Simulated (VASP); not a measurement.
# LaTl (Pm-3m) in VASP: further runs

LaTl is run at these levels: BLYP, PBEsol, LDA; tasks: single point.

All numbers are computed with VASP 6.6.1; they aren't measurements. Logs are shortened: lines on timing, memory, paths and dates and some standing lists are left out, and cuts for length are marked.

## Step 1: The cell of the first run

The structure is cubic, space group Pm-3m (No. 221). The conventional cell has a = 3.936 Å, b = 3.936 Å, c = 3.936 Å, α = 90.00°, β = 90.00°, γ = 90.00°. La (site symmetry m-3m) has 8 Tl at 3.41 Å and 6 La at 3.94 Å within 4.5 Å. Tl (site symmetry m-3m) has 8 La at 3.41 Å and 6 Tl at 3.94 Å within 4.5 Å.

## Step 2: Single point, BLYP

INCAR reads:

```
PREC = Accurate
ENCUT = 500
EDIFF = 1E-6
ISMEAR = 1
SIGMA = 0.1
LREAL = False
LASPH = True
NELM = 200
ALGO = Normal
ISIF = 2
LWAVE = False
LCHARG = False
GGA = B5
ALDAX = 1.0
AGGAX = 1.0
AGGAC = 1.0
ALDAC = 0.0
NBANDS = 19
GGA_COMPAT = False
LMAXMIX = 6
```

KPOINTS reads:

```
Automatic mesh
0
Gamma
  7 7 7
```

POSCAR reads:

```
LaTl
1.0
    3.9360000000      0.0000000000      0.0000000000
    0.0000000000      3.9360000000      0.0000000000
    0.0000000000      0.0000000000      3.9360000000
La Tl
1 1
Direct
    0.0000000000      0.0000000000      0.0000000000
    0.5000000000      0.5000000000      0.5000000000
```

Potentials or basis: VASP PAW PBE potentials, release 64 (La, Tl_d).

Command:

```
cat potpaw_PBE.64/La/POTCAR potpaw_PBE.64/Tl_d/POTCAR > POTCAR
mpirun -np 1 vasp_std > vasp.out
```

OUTCAR:

```text
PREC = Accurate
   ENCUT = 500
   EDIFF = 1E-6
   ISMEAR = 1
   LREAL = False
   LASPH = True
   NELM = 200
   ISIF = 2
   GGA = B5

 ion  position               nearest neighbor table
   1  0.000  0.000  0.000-   2 3.41   2 3.41   2 3.41   2 3.41   2 3.41   2 3.41   2 3.41   2 3.41

   2  0.500  0.500  0.500-   1 3.41   1 3.41   1 3.41   1 3.41   1 3.41   1 3.41   1 3.41   1 3.41

  LATTYP: Found a simple cubic cell.
 ALAT       =     3.9360000000

  Lattice vectors:

 A1 = (   3.9360000000,   0.0000000000,   0.0000000000)
 A2 = (   0.0000000000,   3.9360000000,   0.0000000000)
 A3 = (   0.0000000000,   0.0000000000,   3.9360000000)

Analysis of symmetry for initial positions (statically):
=====================================================================
 Subroutine PRICEL returns:
 Original cell was already a primitive cell.

 Routine SETGRP: Setting up the symmetry group for a
 simple cubic supercell.

 Subroutine GETGRP returns: Found 48 space group operations
 (whereof 48 operations were pure point group operations)
 out of a pool of 48 trial point group operations.

The static configuration has the point symmetry O_h .

Analysis of symmetry for dynamics (positions and initial velocities):
=====================================================================
 Subroutine PRICEL returns:
 Original cell was already a primitive cell.

 Routine SETGRP: Setting up the symmetry group for a
 simple cubic supercell.

 Subroutine GETGRP returns: Found 48 space group operations
 (whereof 48 operations were pure point group operations)
 out of a pool of 48 trial point group operations.

The dynamic configuration has the point symmetry O_h .

 Subroutine INISYM returns: Found 48 space group operations
 (whereof 48 operations are pure point group operations),
 and found     1 'primitive' translations

----------------------------------------------------------------------------------------

                                     Primitive cell

  volume of cell :      60.9769

  direct lattice vectors                    reciprocal lattice vectors
     3.936000000  0.000000000  0.000000000     0.254065041  0.000000000  0.000000000
     0.000000000  3.936000000  0.000000000     0.000000000  0.254065041  0.000000000
     0.000000000  0.000000000  3.936000000     0.000000000  0.000000000  0.254065041

  length of vectors
     3.936000000  3.936000000  3.936000000     0.254065041  0.254065041  0.254065041

[... 73 lines left out ...]
   ENCUT  =  500.0 eV  36.75 Ry    6.06 a.u.   7.18  7.18  7.18*2*pi/ulx,y,z
   NELM   =    200;   NELMIN=  2; NELMDL= -5     # of ELM steps
   EDIFF  = 0.1E-05   stopping-criterion for ELM
   LREAL  =      F    real-space projection
   EDIFFG = 0.1E-04   stopping-criterion for IOM
   NSW    =      0    number of steps for IOM
   IBRION =     -1    ionic relax: 0-MD 1-quasi-New 2-CG
   NFREE  =      0    steps in history (QN), initial steepest desc. (CG)
   ISIF   =      2    stress and relaxation
   ISYM   =      2    0-nonsym 1-usesym 2-fastsym
   POTIM  = 0.5000    time-step for ionic-motion
   TEBEG  =    0.0;   TEEND  =   0.0 temperature during run
   PSTRESS=    0.0 pullay stress
   NELECT =      24.0000    total number of electrons
   NUPDOWN=      -1.0000    fix difference up-down
   EMIN   =  10.00;   EMAX   =-10.00  energy-range for DOS
   EFERMI =   0.00;   METHOD = LEGACY
   ISMEAR =     1;   SIGMA  =   0.10  broadening in eV -4-tet -1-fermi 0-gaus
   EFERMI_NEDOS =   21; number of points for ismear=-14 and -15
   IALGO  =     38    algorithm
   IMIX   =      4    mixing-type and parameters
     AMIX     =   0.40;   BMIX     =  1.00
     AMIX_MAG =   1.60;   BMIX_MAG =  1.00
  volume/ion in A,a.u.               =      30.49       205.75
  Fermi-wavevector in a.u.,A,eV,Ry     =   1.199748  2.267196 19.584172  1.439396
  Thomas-Fermi vector in A             =   2.335603
   LORBIT       =      0    0 simple, 1 ext, 2 COOP (PROOUT), +10 PAW based schemes
   GGA     = B5    functional components
   LHFCALC =     F    Hartree Fock is set to
   AEXX    =    0.0000 exact exchange contribution
   IVDW    =     0    specifies the selected vdW correction
   LEPSILON=     F    determine dielectric tensor
   LRPA    =     F    only Hartree local field effects (RPA)
 non-spin polarized calculation
 Methfessel and Paxton  Order N= 1 SIGMA  =   0.10
  energy-cutoff  :      500.00
  volume of cell :       60.98
 maximum number of plane-waves:      1562
 NGX is ok and might be reduce to    30
   NGX = 15   NGY = 15   NGZ = 15

 number of electron      23.9999999 magnetization

 Free energy of the ion-electron system (eV)
  ---------------------------------------------------
  ext. energy  EPLUGINS =         0.00000000
  ---------------------------------------------------
  free energy    TOTEN  =        -6.31797270 eV

  energy without entropy =       -6.31993678  energy(sigma->0) =       -6.31862739

 E-fermi :   8.6222     XC(G=0):  -9.5994

 val. band max:        8.5980387556   @ k =   0.2857   0.1429   0.0000
 cond. band min:       8.6234434724   @ k =   0.4286   0.0000   0.0000
 fundamental gap:      0.0254047168
 Fermi energy:         8.6222247891

 k-point     1 :       0.0000    0.0000    0.0000
  band No.  band energies     occupation
      1     -24.3924      2.00000
      2      -7.9160      2.00000
      3      -7.9160      2.00000
      4      -7.9160      2.00000
      5      -2.8375      2.00000
      6      -2.8375      2.00000
[... 417 lines left out ...]
      6      -2.6760      2.00000
[... 11 lines left out ...]
     18      10.4168     -0.00000
     19      10.4168     -0.00000

------------------------ aborting loop because EDIFF is reached ----------------------------------------

  FORCE on cell =-STRESS in cart. coord.  units (eV):
  Direction    XX          YY          ZZ          XY          YZ          ZX
  --------------------------------------------------------------------------------------
  -------------------------------------------------------------------------------------
  Total        2.1193530      2.1193530      2.1193530      0.0000000     -0.0000000     -0.0000000
  in kB       55.6863328     55.6863328     55.6863328      0.0000000     -0.0000000     -0.0000000
  external PRESSURE =      55.6863328 kB  Pullay stress =       0.0000000 kB

 VOLUME and BASIS-vectors are now :
 -----------------------------------------------------------------------------
  energy-cutoff  :      500.00
  volume of cell :       60.98
      direct lattice vectors                 reciprocal lattice vectors
     3.936000000  0.000000000  0.000000000     0.254065041  0.000000000  0.000000000
     0.000000000  3.936000000  0.000000000     0.000000000  0.254065041  0.000000000
     0.000000000  0.000000000  3.936000000     0.000000000  0.000000000  0.254065041

 POSITION                                       TOTAL-FORCE (eV/Angst)
 -----------------------------------------------------------------------------------
      0.00000      0.00000      0.00000         0.000000      0.000000      0.000000
      1.96800      1.96800      1.96800         0.000000      0.000000      0.000000
 -----------------------------------------------------------------------------------
    total drift:                                0.000000      0.000000      0.000000

  FREE ENERGIE OF THE ION-ELECTRON SYSTEM (eV)
  ---------------------------------------------------
  free  energy   TOTEN  =        -6.3179727013 eV

  energy  without entropy=       -6.3199367799  energy(sigma->0) =       -6.31862739
```

stdout:

```text
POSCAR found type information on POSCAR LaTl
 POSCAR found :  2 types and       2 ions
 scaLAPACK will be used
 -----------------------------------------------------------------------------
|                                                                             |
|                                                                             |
|     You enforced a specific xc type in the INCAR file but a different       |
|     I HOPE YOU KNOW WHAT YOU ARE DOING!                                     |
|                                                                             |
 -----------------------------------------------------------------------------

 LDA part: xc-table for (Slater(with rela. corr.)+VWN5), standard interpolation
 POSCAR, INCAR and KPOINTS ok, starting setup
 FFT: planning ... GRIDC
 FFT: planning ... GRID_SOFT
 FFT: planning ... GRID
 WAVECAR not read
 entering main loop
```

Run time: 2.4 min. Hardware: 1 thread of AMD EPYC 7R13 (Zen 3), shared host; peak memory 0.16 GiB.

Results:

```
Free energy            : -6.3180 eV
Pressure               : 5.6 GPa
Band gap on the k mesh : zero (bands 12 and 13 overlap by 1.79 eV)
```

Caveat: the cell stands under pressure; the PAW data sets were made with another functional, which shifts forces and pressure a little; spin-orbit coupling is left out, which moves the levels of the heavy elements.

## Step 3: Single point, PBEsol

INCAR reads:

```
PREC = Accurate ; ENCUT = 500
EDIFF = 1E-6 ; ISMEAR = 1
SIGMA = 0.1 ; LREAL = False
LASPH = True ; NELM = 200
ALGO = Normal ; ISIF = 2
LWAVE = False ; LCHARG = False
GGA = PS ; NBANDS = 19
GGA_COMPAT = False ; LMAXMIX = 6
```

KPOINTS is that of step 2.

POSCAR is that of step 2.

Potentials or basis: VASP PAW PBE potentials, release 64 (La, Tl_d).

Command:

```
cat potpaw_PBE.64/La/POTCAR potpaw_PBE.64/Tl_d/POTCAR > POTCAR
mpirun -np 1 vasp_std > vasp.out
```

Wall time 20 s (1 thread of AMD EPYC 7R13 (Zen 3), shared host); peak memory 0.16 GiB.

It converged, with:

| Item | Value |
| --- | --- |
| Free energy | -8.9017 eV |
| Pressure | -0.7 GPa |
| Band gap on the k mesh | zero (bands 12 and 13 overlap by 1.75 eV) |

Levels at points of the mesh, in eV from the Fermi level:
```
           k point  band 8  band 9  band 10  band 11  band 12  band 13  band 14  band 15  band 16  band 17
(0.00, 0.00, 0.00)  -11.13  -11.13    -7.92    -0.21    -0.21     1.55     1.55     1.55     1.84     1.84
```

Caveat: the PAW data sets were made with another functional, which shifts forces and pressure a little; spin-orbit coupling is left out, which moves the levels of the heavy elements.

## Step 4: Single point, LDA

INCAR reads:

```
ALGO = Normal ; EDIFF = 1E-6
ENCUT = 500 ; GGA = CA
GGA_COMPAT = F ; ISIF = 2
ISMEAR = 1 ; LASPH = T
LCHARG = T ; LELF = T
LMAXMIX = 6 ; LREAL = F
LVHAR = T ; LWAVE = F
NBANDS = 19 ; NELM = 200
PREC = Accurate ; SIGMA = 0.1
```

KPOINTS reads:

```
k-points
0
Gamma
  7 7 7
```

POSCAR is that of step 3.

Potentials or basis: VASP PAW LDA potentials, release 64 (La, Tl_d).

Command:

```
cat potpaw_LDA.64/La/POTCAR potpaw_LDA.64/Tl_d/POTCAR > POTCAR
mpirun -np 1 vasp_std > vasp.out
```

OUTCAR:

```text
EDIFF = 1E-6
   ENCUT = 500
   GGA = CA
   ISIF = 2
   ISMEAR = 1
   LASPH = T
   LREAL = F
   NELM = 200
   PREC = Accurate

 ion  position               nearest neighbor table
   1  0.000  0.000  0.000-   2 3.41   2 3.41   2 3.41   2 3.41   2 3.41   2 3.41   2 3.41   2 3.41

   2  0.500  0.500  0.500-   1 3.41   1 3.41   1 3.41   1 3.41   1 3.41   1 3.41   1 3.41   1 3.41

  LATTYP: Found a simple cubic cell.
 ALAT       =     3.9360000000

  Lattice vectors:

 A1 = (   3.9360000000,   0.0000000000,   0.0000000000)
 A2 = (   0.0000000000,   3.9360000000,   0.0000000000)
 A3 = (   0.0000000000,   0.0000000000,   3.9360000000)

Analysis of symmetry for initial positions (statically):
=====================================================================
 Subroutine PRICEL returns:
 Original cell was already a primitive cell.

 Routine SETGRP: Setting up the symmetry group for a
 simple cubic supercell.

[... 156 lines left out ...]
  ext. energy  EPLUGINS =         0.00000000
  ---------------------------------------------------
  free energy    TOTEN  =        -9.46119950 eV

  energy without entropy =       -9.46308847  energy(sigma->0) =       -9.46182915

 E-fermi :   7.7949     XC(G=0): -10.4266

 val. band max:        7.7715664665   @ k =   0.2857   0.1429   0.0000
 cond. band min:       7.7965196591   @ k =   0.4286   0.0000   0.0000
 fundamental gap:      0.0249531926
 Fermi energy:         7.7948566433

 k-point     1 :       0.0000    0.0000    0.0000
  band No.  band energies     occupation
      1     -24.9847      2.00000
      2      -8.5078      2.00000
      3      -8.5078      2.00000
      4      -8.5078      2.00000
      5      -3.5307      2.00000
      6      -3.5307      2.00000
[... 417 lines left out ...]
      6      -3.3681      2.00000
[... 11 lines left out ...]
     18       9.6393     -0.00000
     19       9.6394     -0.00000

------------------------ aborting loop because EDIFF is reached ----------------------------------------

  FORCE on cell =-STRESS in cart. coord.  units (eV):
  Direction    XX          YY          ZZ          XY          YZ          ZX
  --------------------------------------------------------------------------------------
  -------------------------------------------------------------------------------------
  Total       -0.9096802     -0.9096802     -0.9096802      0.0000000      0.0000000     -0.0000000
  in kB      -23.9019907    -23.9019907    -23.9019907      0.0000000      0.0000000     -0.0000000
  external PRESSURE =     -23.9019907 kB  Pullay stress =       0.0000000 kB

 VOLUME and BASIS-vectors are now :
 -----------------------------------------------------------------------------
  energy-cutoff  :      500.00
  volume of cell :       60.98
      direct lattice vectors                 reciprocal lattice vectors
     3.936000000  0.000000000  0.000000000     0.254065041  0.000000000  0.000000000
     0.000000000  3.936000000  0.000000000     0.000000000  0.254065041  0.000000000
     0.000000000  0.000000000  3.936000000     0.000000000  0.000000000  0.254065041

 POSITION                                       TOTAL-FORCE (eV/Angst)
 -----------------------------------------------------------------------------------
      0.00000      0.00000      0.00000         0.000000      0.000000      0.000000
      1.96800      1.96800      1.96800         0.000000      0.000000      0.000000
 -----------------------------------------------------------------------------------
    total drift:                                0.000000      0.000000      0.000000

  FREE ENERGIE OF THE ION-ELECTRON SYSTEM (eV)
  ---------------------------------------------------
  free  energy   TOTEN  =        -9.4611994961 eV

  energy  without entropy=       -9.4630884696  energy(sigma->0) =       -9.46182915
```

Wall time 15 s (1 thread of AMD EPYC 7R13 (Zen 3), shared host); peak memory 0.14 GiB.

What came out:

```yaml
Free_energy: -9.4612 eV
Pressure: -2.4 GPa
Band_gap_on_the_k_mesh: zero (bands 12 and 13 overlap by 1.76 eV)
```

Caveat: spin-orbit coupling is left out, which moves the levels of the heavy elements.

## Step 5: Summary

```csv
level,potentials or basis,gap on the mesh (eV),pressure (GPa)
BLYP,"VASP PAW PBE potentials, release 64 (La, Tl_d)",none,5.6
PBEsol,"VASP PAW PBE potentials, release 64 (La, Tl_d)",none,-0.7
LDA,"VASP PAW LDA potentials, release 64 (La, Tl_d)",none,-2.4
```

Alike in all rows: task single point; no spin polarisation; cell as given; k mesh 7 × 7 × 7; cutoff (eV) 500; smearing methfessel-paxton 0.1 eV.

Caveats: spin-orbit coupling is left out, which moves the levels of the heavy elements; the PAW data sets were made with another functional, which shifts forces and pressure a little (at least some runs); the cell stands under pressure (at least some runs).

Total energies depend on the potentials used, so only differences within one code and one set of settings carry meaning.

The gap in the log of VASP goes by the Fermi energy; the results here count the filled bands.